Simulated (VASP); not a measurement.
# ScGa5Fe (P4/mmm) in VASP: notebook

The runs below take ScGa5Fe through single point, with PBEsol.

Everything below comes from runs of VASP 6.6.1. Logs are shortened: lines on timing, memory, paths and dates and some standing lists are left out, and cuts for length are marked.

## (1) The cell of the first run

It takes space group P4/mmm (No. 123, tetragonal). Conventional cell: a = 4.079 Å, b = 4.079 Å, c = 6.578 Å, α = 90.00°, β = 90.00°, γ = 90.00°. Within 3.8 Å of Sc (site symmetry 4/mmm) lie 12 Ga at 2.86 to 2.88 Å and 2 Fe at 3.29 Å. Within 3.2 Å of Ga (site symmetry 2mm) lie 2 Fe at 2.41 Å and 7 Ga at 2.58 to 2.88 Å and 2 Sc at 2.86 Å. Ga (site symmetry 4/mmm) has 8 Ga at 2.86 Å and 4 Sc at 2.88 Å within 3.8 Å. Within 3.3 Å of Fe (site symmetry 4/mmm) lie 8 Ga at 2.41 Å and 2 Sc at 3.29 Å.

## (2) Single point, PBEsol

INCAR

```
PREC = Accurate
ENCUT = 520
EDIFF = 1E-6
ISMEAR = 0
SIGMA = 0.1
LREAL = False
LASPH = True
NELM = 80
ALGO = Fast
ISIF = 2
LWAVE = False
LCHARG = True
GGA = PS
LELF = True
LVHAR = True
NBANDS = 51
```

KPOINTS

```
regular mesh
0
Gamma
  10 10 6
```

POSCAR

```
ScGa5Fe
1.0
    4.0791570813      0.0000000000      0.0000000000
    0.0000000000      4.0791570813      0.0000000000
    0.0000000000      0.0000000000      6.5776682458
Sc Ga Fe
1 5 1
Direct
    0.0000000000      0.0000000000      0.0000000000
    0.0000000000      0.5000000000      0.3042347755
    0.0000000000      0.5000000000      0.6957652245
    0.5000000000      0.0000000000      0.3042347755
    0.5000000000      0.0000000000      0.6957652245
    0.5000000000      0.5000000000      0.0000000000
    0.0000000000      0.0000000000      0.5000000000
```

Potentials or basis: VASP PAW PBE potentials, release 64 (Sc_sv, Ga_d, Fe).

Run with:

```console
$ cat potpaw_PBE.64/Sc_sv/POTCAR potpaw_PBE.64/Ga_d/POTCAR potpaw_PBE.64/Fe/POTCAR > POTCAR
$ mpirun -np 1 vasp_std > vasp.out
```

OUTCAR:

```text
PREC = Accurate
   ENCUT = 520
   EDIFF = 1E-6
   ISMEAR = 0
   LREAL = False
   LASPH = True
   NELM = 80
   ISIF = 2
   GGA = PS

 ion  position               nearest neighbor table
   1  0.000  0.000  0.000-   2 2.86   3 2.86   4 2.86   5 2.86   2 2.86   3 2.86   4 2.86   5 2.86
                             6 2.88   6 2.88   6 2.88   6 2.88
   2  0.000  0.500  0.304-   7 2.41   7 2.41   3 2.58   1 2.86   1 2.86   6 2.86   6 2.86   4 2.88
                             4 2.88   4 2.88   4 2.88
   3  0.000  0.500  0.696-   7 2.41   7 2.41   2 2.58   1 2.86   1 2.86   6 2.86   6 2.86   5 2.88
                             5 2.88   5 2.88   5 2.88
   4  0.500  0.000  0.304-   7 2.41   7 2.41   5 2.58   1 2.86   6 2.86   1 2.86   6 2.86   2 2.88
                             2 2.88   2 2.88   2 2.88
   5  0.500  0.000  0.696-   7 2.41   7 2.41   4 2.58   1 2.86   6 2.86   1 2.86   6 2.86   3 2.88
                             3 2.88   3 2.88   3 2.88
   6  0.500  0.500  0.000-   2 2.86   3 2.86   4 2.86   5 2.86   4 2.86   5 2.86   2 2.86   3 2.86
                             1 2.88   1 2.88   1 2.88   1 2.88
   7  0.000  0.000  0.500-   2 2.41   3 2.41   4 2.41   5 2.41   2 2.41   3 2.41   4 2.41   5 2.41

  LATTYP: Found a simple tetragonal cell.
 ALAT       =     4.0791570813
 C/A-ratio  =     1.6125067299

  Lattice vectors:

 A1 = (   4.0791570813,   0.0000000000,   0.0000000000)
 A2 = (   0.0000000000,   4.0791570813,   0.0000000000)
 A3 = (   0.0000000000,   0.0000000000,   6.5776682458)

Analysis of symmetry for initial positions (statically):
=====================================================================
 Subroutine PRICEL returns:
 Original cell was already a primitive cell.

 Routine SETGRP: Setting up the symmetry group for a
 simple tetragonal supercell.

 Subroutine GETGRP returns: Found 16 space group operations
 (whereof 16 operations were pure point group operations)
 out of a pool of 16 trial point group operations.

The static configuration has the point symmetry D_4h.

Analysis of symmetry for dynamics (positions and initial velocities):
=====================================================================
 Subroutine PRICEL returns:
 Original cell was already a primitive cell.

 Routine SETGRP: Setting up the symmetry group for a
 simple tetragonal supercell.

 Subroutine GETGRP returns: Found 16 space group operations
 (whereof 16 operations were pure point group operations)
 out of a pool of 16 trial point group operations.

The dynamic configuration has the point symmetry D_4h.

 Subroutine INISYM returns: Found 16 space group operations
 (whereof 16 operations are pure point group operations),
 and found     1 'primitive' translations

----------------------------------------------------------------------------------------

                                     Primitive cell

  volume of cell :     109.4493

  direct lattice vectors                    reciprocal lattice vectors
     4.079157081  0.000000000  0.000000000     0.245148686  0.000000000  0.000000000
     0.000000000  4.079157081  0.000000000     0.000000000  0.245148686  0.000000000
     0.000000000  0.000000000  6.577668246     0.000000000  0.000000000  0.152029559

  length of vectors
     4.079157081  4.079157081  6.577668246     0.245148686  0.245148686  0.152029559

  position of ions in fractional coordinates (direct lattice)
     0.000000000  0.000000000  0.000000000
     0.000000000  0.500000000  0.304234775
     0.000000000  0.500000000  0.695765225
     0.500000000  0.000000000  0.304234775
     0.500000000  0.000000000  0.695765225
     0.500000000  0.500000000  0.000000000
     0.000000000  0.000000000  0.500000000

  ion indices of the primitive-cell ions
   primitive index   ion index
                 1           1
                 2           2
                 3           3
                 4           4
                 5           5
                 6           6
                 7           7

----------------------------------------------------------------------------------------

 KPOINTS: regular mesh

Automatic generation of k-mesh.
 Grid dimensions read from file:
 generate k-points for:   10   10    6

 Generating k-lattice:

  Cartesian coordinates                     Fractional coordinates (reciprocal lattice)
     0.024514869  0.000000000  0.000000000     0.100000000  0.000000000  0.000000000
     0.000000000  0.024514869  0.000000000     0.000000000  0.100000000  0.000000000
     0.000000000  0.000000000  0.025338260     0.000000000  0.000000000  0.166666667

  Length of vectors
     0.024514869  0.024514869  0.025338260

  Shift w.r.t. Gamma in fractional coordinates (k-lattice)
     0.000000000  0.000000000  0.000000000

 Subroutine IBZKPT returns following result:
 ===========================================

 Found     84 irreducible k-points:

 Following reciprocal coordinates:
            Coordinates               Weight
  0.000000  0.000000  0.000000      1.000000
  0.100000  0.000000  0.000000      4.000000
  0.200000  0.000000  0.000000      4.000000
  0.300000  0.000000  0.000000      4.000000
  0.400000  0.000000  0.000000      4.000000
  0.500000  0.000000  0.000000      2.000000
[... 16 lines left out ...]
  0.100000  0.000000  0.166667      8.000000
  0.200000  0.000000  0.166667      8.000000
 [... further k-points ...]
   k-points           NKPTS =     84   k-points in BZ     NKDIM =     84   number of bands    NBANDS=     51
   number of dos      NEDOS =    301   number of ions     NIONS =      7
   total plane-waves  NPLWV =  45000
   dimension x,y,z NGX =    30 NGY =   30 NGZ =   50
   dimension x,y,z NGXF=    60 NGYF=   60 NGZF=  100
   ions per type =               1   5   1
   NGX,Y,Z   is equivalent  to a cutoff of  12.23, 12.23, 12.64 a.u.
   NGXF,Y,Z  is equivalent  to a cutoff of  24.45, 24.45, 25.27 a.u.
 SYSTEM =  unknown system
   PREC   = accura    normal or accurate (medium, high low for compatibility)
   ISTART =      0    job   : 0-new  1-cont  2-samecut
   ICHARG =      2    charge: 1-file 2-atom 10-const
   ISPIN  =      1    spin polarized calculation?
   LNONCOLLINEAR =      F non collinear calculations
   LSORBIT =      F    spin-orbit coupling
   LASPH  =      T    aspherical Exc in radial PAW
   ENCUT  =  520.0 eV  38.22 Ry    6.18 a.u.   7.58  7.58 12.23*2*pi/ulx,y,z
   NELM   =     80;   NELMIN=  2; NELMDL= -5     # of ELM steps
   EDIFF  = 0.1E-05   stopping-criterion for ELM
   LREAL  =      F    real-space projection
   EDIFFG = 0.1E-04   stopping-criterion for IOM
   NSW    =      0    number of steps for IOM
   IBRION =     -1    ionic relax: 0-MD 1-quasi-New 2-CG
   NFREE  =      0    steps in history (QN), initial steepest desc. (CG)
   ISIF   =      2    stress and relaxation
   ISYM   =      2    0-nonsym 1-usesym 2-fastsym
   POTIM  = 0.5000    time-step for ionic-motion
   TEBEG  =    0.0;   TEEND  =   0.0 temperature during run
   PSTRESS=    0.0 pullay stress
   NELECT =      84.0000    total number of electrons
   NUPDOWN=      -1.0000    fix difference up-down
   EMIN   =  10.00;   EMAX   =-10.00  energy-range for DOS
   EFERMI =   0.00;   METHOD = LEGACY
   ISMEAR =     0;   SIGMA  =   0.10  broadening in eV -4-tet -1-fermi 0-gaus
   EFERMI_NEDOS =   21; number of points for ismear=-14 and -15
   IALGO  =     68    algorithm
   IMIX   =      4    mixing-type and parameters
     AMIX     =   0.40;   BMIX     =  1.00
     AMIX_MAG =   1.60;   BMIX_MAG =  1.00
  volume/ion in A,a.u.               =      15.64       105.51
  Fermi-wavevector in a.u.,A,eV,Ry     =   1.498869  2.832452 30.566958  2.246608
  Thomas-Fermi vector in A             =   2.610572
   LORBIT       =      0    0 simple, 1 ext, 2 COOP (PROOUT), +10 PAW based schemes
   GGA     = PS    functional components
   LHFCALC =     F    Hartree Fock is set to
   AEXX    =    0.0000 exact exchange contribution
   IVDW    =     0    specifies the selected vdW correction
   LEPSILON=     F    determine dielectric tensor
   LRPA    =     F    only Hartree local field effects (RPA)
 non-spin polarized calculation
 RMM-DIIS sequential band-by-band and
 Gauss-broadening in eV      SIGMA  =   0.10
  energy-cutoff  :      520.00
  volume of cell :      109.45
 maximum number of plane-waves:      2969
   NGX = 15   NGY = 15   NGZ = 25

 number of electron      84.0000106 magnetization

 Free energy of the ion-electron system (eV)
  ---------------------------------------------------
  ext. energy  EPLUGINS =         0.00000000
  ---------------------------------------------------
  free energy    TOTEN  =       -35.37310918 eV

  energy without entropy =      -35.36252927  energy(sigma->0) =      -35.36781922

 E-fermi :   6.4686     XC(G=0): -11.9553

 val. band max:        6.4516498560   @ k =   0.2000   0.1000   0.5000
 cond. band min:       6.4955886383   @ k =   0.5000   0.3000   0.5000
 fundamental gap:      0.0439387823
 Fermi energy:         6.4686008100

 k-point     1 :       0.0000    0.0000    0.0000
  band No.  band energies     occupation
      1     -42.5366      2.00000
      2     -21.3262      2.00000
      3     -21.3262      2.00000
      4     -21.3196      2.00000
      5      -8.5705      2.00000
      6      -8.4992      2.00000
[... 43 lines left out ...]
     50       9.9014      0.00000
     51      11.0401      0.00000

 k-point     2 :       0.1000    0.0000    0.0000
  band No.  band energies     occupation
      1     -42.5365      2.00000
      2     -21.3295      2.00000
      3     -21.3261      2.00000
      4     -21.3192      2.00000
      5      -8.5642      2.00000
      6      -8.4894      2.00000
[... 43 lines left out ...]
     50      10.2615      0.00000
     51      10.6511      0.00000

 k-point     3 :       0.2000    0.0000    0.0000
  band No.  band energies     occupation
      1     -42.5361      2.00000
      2     -21.3379      2.00000
      3     -21.3258      2.00000
      4     -21.3183      2.00000
      5      -8.5470      2.00000
      6      -8.4715      2.00000
[... 43 lines left out ...]
     50      10.5083      0.00000
     51      10.5539      0.00000
[... 1027 lines left out ...]
 k-point    23 :       0.1000    0.0000    0.1667
  band No.  band energies     occupation
      1     -42.5365      2.00000
      2     -21.3295      2.00000
      3     -21.3261      2.00000
      4     -21.3193      2.00000
      5      -8.5543      2.00000
      6      -8.4916      2.00000
[... 43 lines left out ...]
     50      10.1546      0.00000
     51      10.6020      0.00000

 k-point    24 :       0.2000    0.0000    0.1667
  band No.  band energies     occupation
      1     -42.5361      2.00000
      2     -21.3379      2.00000
      3     -21.3258      2.00000
      4     -21.3184      2.00000
      5      -8.5375      2.00000
      6      -8.4894      2.00000
[... 43 lines left out ...]
     50      10.1983      0.00000
     51      10.6804      0.00000

 [... further k-points ...]

------------------------ aborting loop because EDIFF is reached ----------------------------------------

  FORCE on cell =-STRESS in cart. coord.  units (eV):
  Direction    XX          YY          ZZ          XY          YZ          ZX
  --------------------------------------------------------------------------------------
  -------------------------------------------------------------------------------------
  Total        0.1054374      0.1054374      0.1371746      0.0000000      0.0000000     -0.0000000
  in kB        1.5434497      1.5434497      2.0080361      0.0000000      0.0000000     -0.0000000
  external PRESSURE =       1.6983118 kB  Pullay stress =       0.0000000 kB

 VOLUME and BASIS-vectors are now :
 -----------------------------------------------------------------------------
  energy-cutoff  :      520.00
  volume of cell :      109.45
      direct lattice vectors                 reciprocal lattice vectors
     4.079157081  0.000000000  0.000000000     0.245148686  0.000000000  0.000000000
     0.000000000  4.079157081  0.000000000     0.000000000  0.245148686  0.000000000
     0.000000000  0.000000000  6.577668246     0.000000000  0.000000000  0.152029559

 POSITION                                       TOTAL-FORCE (eV/Angst)
 -----------------------------------------------------------------------------------
      0.00000      0.00000      0.00000        -0.000000      0.000000      0.000000
      0.00000      2.03958      2.00116        -0.000000      0.000000      0.002130
      0.00000      2.03958      4.57651        -0.000000      0.000000     -0.002130
      2.03958      0.00000      2.00116        -0.000000     -0.000000      0.002130
      2.03958      0.00000      4.57651         0.000000     -0.000000     -0.002130
      2.03958      2.03958      0.00000        -0.000000      0.000000      0.000000
      0.00000      0.00000      3.28883        -0.000000      0.000000      0.000000
 -----------------------------------------------------------------------------------
    total drift:                                0.000000      0.000000      0.000000

  FREE ENERGIE OF THE ION-ELECTRON SYSTEM (eV)
  ---------------------------------------------------
  free  energy   TOTEN  =       -35.3731091769 eV

  energy  without entropy=      -35.3625292728  energy(sigma->0) =      -35.36781922
```

Wall time 4.7 min (1 thread of AMD EPYC 9R45 (Zen 5), shared host); peak memory 0.47 GiB.

Results:

```yaml
Free_energy: -35.3731 eV
Pressure: 0.2 GPa
Band_gap_on_the_k_mesh: zero (bands 42 and 43 overlap by 1.63 eV)
```

Forces on the atoms (eV/Å):
```
Sc   0.000  0.000  0.000
Ga   0.000  0.000  0.002
Ga   0.000  0.000 -0.002
Ga   0.000  0.000  0.002
Ga   0.000  0.000 -0.002
Ga   0.000  0.000  0.000
Fe   0.000  0.000  0.000
```

Caveat: the PAW data sets were made with another functional, which shifts forces and pressure a little; the run has no spin polarisation. Spin polarisation is off, so any magnetic state and its effect on volume and gap are missing.

## (3) Single point, PBEsol, collinear spin, ferromagnetic start

This run uses another cell than the first one, of 15.90 Å³/atom.

INCAR

```
SYSTEM = ScGa5Fe
PREC = Accurate ; ENCUT = 520
EDIFF = 1E-6 ; ISMEAR = 0
SIGMA = 0.1 ; LREAL = .False.
LASPH = .True. ; NELM = 150
ALGO = Fast ; ISIF = 2
LWAVE = .False. ; LCHARG = .True.
ISPIN = 2 ; MAGMOM = 0 0 0 0 0 0 4
LORBIT = 11 ; LMAXMIX = 4
GGA = PS ; LELF = .True.
LVHAR = .True. ; NBANDS = 55
```

KPOINTS

```
Automatic mesh
0
Gamma
  4 4 4
  0 0 0
```

POSCAR

```
ScGa5Fe
1.0
    4.1092398500      0.0000000000      0.0000000000
    0.0000000000      4.1092398500      0.0000000000
    0.0000000000      0.0000000000      6.5915553700
Sc Ga Fe
1 5 1
Direct
    0.0000000000      0.0000000000      0.0000000000
    0.0000000000      0.5000000000      0.3060437300
    0.0000000000      0.5000000000      0.6939562700
    0.5000000000      0.0000000000      0.3060437300
    0.5000000000      0.0000000000      0.6939562700
    0.5000000000      0.5000000000      0.0000000000
    0.0000000000      0.0000000000      0.5000000000
```

Potentials or basis: VASP PAW PBE potentials, release 64 (Sc_sv, Ga_d, Fe).

Run with:

```console
$ cat potpaw_PBE.64/Sc_sv/POTCAR potpaw_PBE.64/Ga_d/POTCAR potpaw_PBE.64/Fe/POTCAR > POTCAR
$ mpirun -np 1 vasp_std > vasp.out
```

Run time: 2.9 min. Hardware: 1 thread of AMD EPYC 9R45 (Zen 5), shared host; peak memory 0.33 GiB.

It converged, with:

```
Free energy                                           : -35.2493 eV
Pressure                                              : -1.4 GPa
Largest force                                         : 0.183 eV/Å
Band gap on the k mesh                                : zero (filled and empty bands overlap)
Net moment                                            : 0.00 μB per cell
Valence electrons inside the program's atomic spheres : Sc 9.53; Ga 11.71, 11.65 (each value once); Fe 7.53
```

Forces on the atoms (eV/Å):
```
Sc   0.000  0.000  0.000
Ga   0.000  0.000 -0.183
Ga   0.000  0.000  0.183
Ga   0.000  0.000 -0.183
Ga   0.000  0.000  0.183
Ga   0.000  0.000  0.000
Fe   0.000  0.000  0.000
```

Stress tensor (GPa, compression positive):
```
-1.46  0.00  0.00
 0.00 -1.46  0.00
 0.00  0.00 -1.26
```

Levels at points of the mesh, in eV from the Fermi level:
Spin up:
```tsv
k point	band 39	band 40	band 41	band 42	band 43	band 44	band 45	band 46
(0.00, 0.00, 0.00)	-1.64	-0.77	-0.13	0.93	0.93	1.74	1.80	1.97
(0.50, 0.00, 0.00)	-0.89	-0.82	-0.57	0.43	1.21	1.32	2.03	2.07
(0.50, 0.50, 0.00)	-2.72	-2.48	-1.10	-0.78	-0.37	-0.37	0.87	2.34
(0.00, 0.00, 0.50)	-2.00	-0.77	-0.43	0.35	0.35	1.01	1.80	2.49
(0.50, 0.00, 0.50)	-1.48	-1.11	-0.97	-0.46	0.90	0.98	1.45	2.02
(0.50, 0.50, 0.50)	-1.27	-1.09	-0.88	-0.88	-0.72	-0.38	1.05	2.35
```
Spin down:
| k point | band 40 | band 41 | band 42 | band 43 | band 44 | band 45 |
| --- | --- | --- | --- | --- | --- | --- |
| (0.00, 0.00, 0.00) | -0.77 | -0.13 | 0.93 | 0.93 | 1.74 | 1.80 |
| (0.50, 0.00, 0.00) | -0.82 | -0.57 | 0.43 | 1.21 | 1.32 | 2.03 |
| (0.50, 0.50, 0.00) | -2.48 | -1.10 | -0.78 | -0.37 | -0.37 | 0.87 |
| (0.00, 0.00, 0.50) | -0.76 | -0.43 | 0.35 | 0.35 | 1.01 | 1.80 |
| (0.50, 0.00, 0.50) | -1.11 | -0.97 | -0.46 | 0.90 | 0.98 | 1.45 |
| (0.50, 0.50, 0.50) | -1.09 | -0.88 | -0.88 | -0.72 | -0.38 | 1.05 |

Caveat: the k points lie up to 0.38 Å⁻¹ apart, too coarse for converged energies and pressures of a metal; the moments typed at the start vanished in this run; the PAW data sets were made with another functional, which shifts forces and pressure a little.

The gap in the log of VASP goes by the Fermi energy; the results here count the filled bands.